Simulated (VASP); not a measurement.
# ScB2 (P6/mmm) in VASP: further runs

The runs below take ScB2 through single point, with PBEsol.

Everything below comes from runs of VASP 6.6.1. Logs are shortened: lines on timing, memory, paths and dates and some standing lists are left out, and cuts for length are marked.

### Step 1. The cell of the first run

It takes space group P6/mmm (No. 191, hexagonal). Conventional cell: a = 3.150 Å, b = 3.150 Å, c = 3.590 Å, α = 90.00°, β = 90.00°, γ = 120.00°. Sc (site symmetry 6/mmm) has 12 B at 2.56 Å and 6 Sc at 3.15 Å within 3.4 Å. B (site symmetry -6m2) has 3 B at 1.82 Å within 2.4 Å.

### Step 2. Single point, PBEsol (zz strain of +2 %)

File INCAR:

```
SYSTEM = ScB2
ALGO = Normal
EDIFF = 1E-7
ENCUT = 520
GGA = PS
ISIF = 2
ISMEAR = -1
LASPH = .True.
LCHARG = .True.
LELF = .True.
LREAL = .False.
LVHAR = .True.
LWAVE = .False.
NBANDS = 16
NELM = 100
PREC = Accurate
SIGMA = 0.03
```

File KPOINTS:

```
k-points
0
Gamma
  12 12 9
  0 0 0
```

File POSCAR:

```
ScB2
1.0
    3.1499999905      0.0000000000      0.0000000000
   -1.5749999953      2.7279800137      0.0000000000
    0.0000000000      0.0000000000      3.5904000000
Sc B
1 2
Direct
    0.0000000000      0.0000000000      0.0000000000
    0.3333333333      0.6666666667      0.5000000000
    0.6666666667      0.3333333333      0.5000000000
```

Potentials or basis: VASP PAW PBE potentials, release 64 (Sc_sv, B).

Launch:

```sh
$ cat potpaw_PBE.64/Sc_sv/POTCAR potpaw_PBE.64/B/POTCAR > POTCAR
$ mpirun -np 1 vasp_std > vasp.out
```

OUTCAR:

```text
SYSTEM = ScB2
   EDIFF = 1E-7
   ENCUT = 520
   GGA = PS
   ISIF = 2
   ISMEAR = -1
   LASPH = .True.
   LREAL = .False.
   NELM = 100
   PREC = Accurate

 ion  position               nearest neighbor table
   1  0.000  0.000  0.000-   2 2.56   3 2.56   2 2.56   3 2.56   3 2.56   3 2.56   2 2.56   2 2.56
                             3 2.56   3 2.56   2 2.56   2 2.56
   2  0.333  0.667  0.500-   3 1.82   3 1.82   3 1.82   1 2.56   1 2.56   1 2.56   1 2.56   1 2.56
                             1 2.56
   3  0.667  0.333  0.500-   2 1.82   2 1.82   2 1.82   1 2.56   1 2.56   1 2.56   1 2.56   1 2.56
                             1 2.56

  LATTYP: Found a hexagonal cell.
 ALAT       =     3.1499999905
 C/A-ratio  =     1.1398095272

  Lattice vectors:

 A1 = (   3.1499999905,   0.0000000000,   0.0000000000)
 A2 = (  -1.5749999953,   2.7279800137,   0.0000000000)
 A3 = (   0.0000000000,   0.0000000000,   3.5904000000)

Analysis of symmetry for initial positions (statically):
=====================================================================
 Subroutine PRICEL returns:
 Original cell was already a primitive cell.

 Routine SETGRP: Setting up the symmetry group for a
 hexagonal supercell.

 Subroutine GETGRP returns: Found 24 space group operations
 (whereof 24 operations were pure point group operations)
 out of a pool of 24 trial point group operations.

The static configuration has the point symmetry D_6h.

Analysis of symmetry for dynamics (positions and initial velocities):
=====================================================================
 Subroutine PRICEL returns:
 Original cell was already a primitive cell.

 Routine SETGRP: Setting up the symmetry group for a
 hexagonal supercell.

 Subroutine GETGRP returns: Found 24 space group operations
 (whereof 24 operations were pure point group operations)
 out of a pool of 24 trial point group operations.

The dynamic configuration has the point symmetry D_6h.

 Subroutine INISYM returns: Found 24 space group operations
 (whereof 24 operations are pure point group operations),
 and found     1 'primitive' translations

----------------------------------------------------------------------------------------

                                     Primitive cell

  volume of cell :      30.8528

  direct lattice vectors                    reciprocal lattice vectors
     3.149999991  0.000000000  0.000000000     0.317460318  0.183285800  0.000000000
    -1.574999995  2.727980014  0.000000000     0.000000000  0.366571601  0.000000000
     0.000000000  0.000000000  3.590400000     0.000000000  0.000000000  0.278520499

  length of vectors
     3.149999991  3.149999991  3.590400000     0.366571601  0.366571601  0.278520499

  position of ions in fractional coordinates (direct lattice)
     0.000000000  0.000000000  0.000000000
     0.333333333  0.666666667  0.500000000
     0.666666667  0.333333333  0.500000000

  ion indices of the primitive-cell ions
   primitive index   ion index
                 1           1
                 2           2
                 3           3

----------------------------------------------------------------------------------------

 KPOINTS: k-points

Automatic generation of k-mesh.
 Grid dimensions read from file:
 generate k-points for:   12   12    9

 Generating k-lattice:

  Cartesian coordinates                     Fractional coordinates (reciprocal lattice)
     0.026455027  0.015273817  0.000000000     0.083333333 -0.000000000  0.000000000
     0.000000000  0.030547633  0.000000000     0.000000000  0.083333333  0.000000000
     0.000000000  0.000000000  0.030946722     0.000000000  0.000000000  0.111111111

  Length of vectors
     0.030547633  0.030547633  0.030946722

  Shift w.r.t. Gamma in fractional coordinates (k-lattice)
     0.000000000  0.000000000  0.000000000

 Subroutine IBZKPT returns following result:
 ===========================================

 Found     95 irreducible k-points:

 Following reciprocal coordinates:
            Coordinates               Weight
  0.000000  0.000000  0.000000      1.000000
  0.083333  0.000000  0.000000      6.000000
  0.166667  0.000000  0.000000      6.000000
  0.250000  0.000000  0.000000      6.000000
  0.333333  0.000000  0.000000      6.000000
  0.416667  0.000000  0.000000      6.000000
[... 16 lines left out ...]
  0.250000  0.000000  0.111111     12.000000
  0.333333  0.000000  0.111111     12.000000
 [... further k-points ...]
   k-points           NKPTS =     95   k-points in BZ     NKDIM =     95   number of bands    NBANDS=     16
   number of dos      NEDOS =    301   number of ions     NIONS =      3
   total plane-waves  NPLWV =  16128
   dimension x,y,z NGX =    24 NGY =   24 NGZ =   28
   dimension x,y,z NGXF=    48 NGYF=   48 NGZF=   56
   ions per type =               1   2
   NGX,Y,Z   is equivalent  to a cutoff of  12.67, 12.67, 12.96 a.u.
   NGXF,Y,Z  is equivalent  to a cutoff of  25.33, 25.33, 25.93 a.u.
 SYSTEM =  ScB2
   PREC   = accura    normal or accurate (medium, high low for compatibility)
   ISTART =      0    job   : 0-new  1-cont  2-samecut
   ICHARG =      2    charge: 1-file 2-atom 10-const
   ISPIN  =      1    spin polarized calculation?
   LNONCOLLINEAR =      F non collinear calculations
   LSORBIT =      F    spin-orbit coupling
   LASPH  =      T    aspherical Exc in radial PAW
   ENCUT  =  520.0 eV  38.22 Ry    6.18 a.u.   5.86  5.86  6.68*2*pi/ulx,y,z
   NELM   =    100;   NELMIN=  2; NELMDL= -5     # of ELM steps
   EDIFF  = 0.1E-06   stopping-criterion for ELM
   LREAL  =      F    real-space projection
   EDIFFG = 0.1E-05   stopping-criterion for IOM
   NSW    =      0    number of steps for IOM
   IBRION =     -1    ionic relax: 0-MD 1-quasi-New 2-CG
   NFREE  =      0    steps in history (QN), initial steepest desc. (CG)
   ISIF   =      2    stress and relaxation
   ISYM   =      2    0-nonsym 1-usesym 2-fastsym
   POTIM  = 0.5000    time-step for ionic-motion
   TEBEG  =    0.0;   TEEND  =   0.0 temperature during run
   PSTRESS=    0.0 pullay stress
   NELECT =      17.0000    total number of electrons
   NUPDOWN=      -1.0000    fix difference up-down
   EMIN   =  10.00;   EMAX   =-10.00  energy-range for DOS
   EFERMI =   0.00;   METHOD = LEGACY
   ISMEAR =    -1;   SIGMA  =   0.03  broadening in eV -4-tet -1-fermi 0-gaus
   EFERMI_NEDOS =   21; number of points for ismear=-14 and -15
   IALGO  =     38    algorithm
   IMIX   =      4    mixing-type and parameters
     AMIX     =   0.40;   BMIX     =  1.00
     AMIX_MAG =   1.60;   BMIX_MAG =  1.00
  volume/ion in A,a.u.               =      10.28        69.40
  Fermi-wavevector in a.u.,A,eV,Ry     =   1.342125  2.536248 24.508166  1.801299
  Thomas-Fermi vector in A             =   2.470304
   LORBIT       =      0    0 simple, 1 ext, 2 COOP (PROOUT), +10 PAW based schemes
   GGA     = PS    functional components
   LHFCALC =     F    Hartree Fock is set to
   AEXX    =    0.0000 exact exchange contribution
   IVDW    =     0    specifies the selected vdW correction
   LEPSILON=     F    determine dielectric tensor
   LRPA    =     F    only Hartree local field effects (RPA)
 non-spin polarized calculation
  energy-cutoff  :      520.00
  volume of cell :       30.85
 maximum number of plane-waves:       844
 NGX is ok and might be reduce to    24
   NGX = 11   NGY = 11   NGZ = 13

 number of electron      17.0000001 magnetization

 Free energy of the ion-electron system (eV)
  ---------------------------------------------------
  ext. energy  EPLUGINS =         0.00000000
  ---------------------------------------------------
  free energy    TOTEN  =       -23.31064734 eV

  energy without entropy =      -23.30910883  energy(sigma->0) =      -23.30987809

 E-fermi :   5.7468     XC(G=0): -11.9071

 val. band max:        5.7169075177   @ k =   0.2500   0.0000   0.0000
 cond. band min:       5.7900216451   @ k =   0.1667   0.1667   0.4444
 fundamental gap:      0.0731141274
 Fermi energy:         5.7468006416

 k-point     1 :       0.0000    0.0000    0.0000
  band No.  band energies     occupation
      1     -42.4094      2.00000
      2     -21.2274      2.00000
      3     -20.9151      2.00000
      4     -20.9151      2.00000
      5      -5.7699      2.00000
      6       4.0130      2.00000
[... 8 lines left out ...]
     15      12.3335      0.00000
     16      12.8063      0.00000

 k-point     2 :       0.0833    0.0000    0.0000
  band No.  band energies     occupation
      1     -42.4048      2.00000
      2     -21.2213      2.00000
      3     -20.9499      2.00000
      4     -20.9227      2.00000
      5      -5.6438      2.00000
      6       3.9766      2.00000
[... 8 lines left out ...]
     15      12.9978      0.00000
     16      13.2671      0.00000

 k-point     3 :       0.1667    0.0000    0.0000
  band No.  band energies     occupation
      1     -42.3922      2.00000
      2     -21.2046      2.00000
      3     -21.0441      2.00000
      4     -20.9435      2.00000
      5      -5.2732      2.00000
      6       3.4953      2.00000
[... 8 lines left out ...]
     15      13.8462      0.00000
     16      14.4036      0.00000

 k-point     4 :       0.2500    0.0000    0.0000
  band No.  band energies     occupation
      1     -42.3750      2.00000
      2     -21.1817      2.00000
      3     -21.1703      2.00000
      4     -20.9718      2.00000
      5      -4.6778      2.00000
      6       2.1713      2.00000
[... 8 lines left out ...]
     15      13.3384      0.00000
     16      15.0887      0.00000
[... 324 lines left out ...]
 k-point    22 :       0.1667    0.0000    0.1111
  band No.  band energies     occupation
      1     -42.3913      2.00000
      2     -21.2223      2.00000
      3     -21.0423      2.00000
      4     -20.9422      2.00000
      5      -5.1579      2.00000
      6       3.2487      2.00000
[... 8 lines left out ...]
     15      13.8011      0.00000
     16      14.5594      0.00000

 k-point    23 :       0.2500    0.0000    0.1111
  band No.  band energies     occupation
      1     -42.3740      2.00000
      2     -21.1991      2.00000
      3     -21.1674      2.00000
      4     -20.9703      2.00000
      5      -4.5805      2.00000
      6       2.1726      2.00000
[... 8 lines left out ...]
     15      13.4912      0.00000
     16      15.4159      0.00000

 k-point    24 :       0.3333    0.0000    0.1111
  band No.  band energies     occupation
      1     -42.3568      2.00000
      2     -21.2912      2.00000
      3     -21.1743      2.00000
      4     -20.9983      2.00000
      5      -3.8094      2.00000
      6       0.7958      2.00000
[... 8 lines left out ...]
     15      13.1847      0.00000
     16      15.4530      0.00000

 [... further k-points ...]
[... 5 lines left out ...]
  --------------------------------------------------------------------------------------
  -------------------------------------------------------------------------------------
  Total       -1.0567592     -1.0567592     -2.1653666      0.0000000     -0.0000000     -0.0000000
  in kB      -54.8772137    -54.8772137   -112.4468886      0.0000000     -0.0000000     -0.0000000
  external PRESSURE =     -74.0671053 kB  Pullay stress =       0.0000000 kB

 VOLUME and BASIS-vectors are now :
 -----------------------------------------------------------------------------
  energy-cutoff  :      520.00
  volume of cell :       30.85
      direct lattice vectors                 reciprocal lattice vectors
     3.149999991  0.000000000  0.000000000     0.317460318  0.183285800  0.000000000
    -1.574999995  2.727980014  0.000000000     0.000000000  0.366571601  0.000000000
     0.000000000  0.000000000  3.590400000     0.000000000  0.000000000  0.278520499

 POSITION                                       TOTAL-FORCE (eV/Angst)
 -----------------------------------------------------------------------------------
      0.00000      0.00000      0.00000        -0.000000      0.000000      0.000000
     -0.00000      1.81865      1.79520         0.000000     -0.000000      0.000000
      1.57500      0.90933      1.79520        -0.000000      0.000000     -0.000000
 -----------------------------------------------------------------------------------
    total drift:                               -0.000000      0.000000     -0.000000

  FREE ENERGIE OF THE ION-ELECTRON SYSTEM (eV)
  ---------------------------------------------------
  free  energy   TOTEN  =       -23.3106473436 eV

  energy  without entropy=      -23.3091088342  energy(sigma->0) =      -23.30987809
```

Wall time 18 s (1 thread of Intel Xeon 6975P-C (Granite Rapids), shared host); peak memory 0.17 GiB.

What came out:

```
Free energy            : -23.3106 eV
Pressure               : -7.4 GPa
Band gap on the k mesh : zero (an odd number of electrons rules out a gap without spin polarisation)
```

Levels at points of the mesh, in eV from the Fermi level:
| k point | band 7 | band 8 | band 9 | band 10 | band 11 | band 12 |
| --- | --- | --- | --- | --- | --- | --- |
| (0.00, 0.00, 0.00) | -0.75 | -0.75 | -0.53 | 3.99 | 3.99 | 4.63 |
| (0.50, 0.00, 0.00) | -1.97 | -1.83 | -0.42 | 3.31 | 3.52 | 4.97 |

Caveat: the cell differs from its parent crystal (zz strain of +2 %); the stress differs along the axes, from -11 to -5 GPa; the PAW data sets were made with another functional, which shifts forces and pressure a little.

(Continued in part 2 of 3.)

The gap in the log of VASP goes by the Fermi energy; the results here count the filled bands.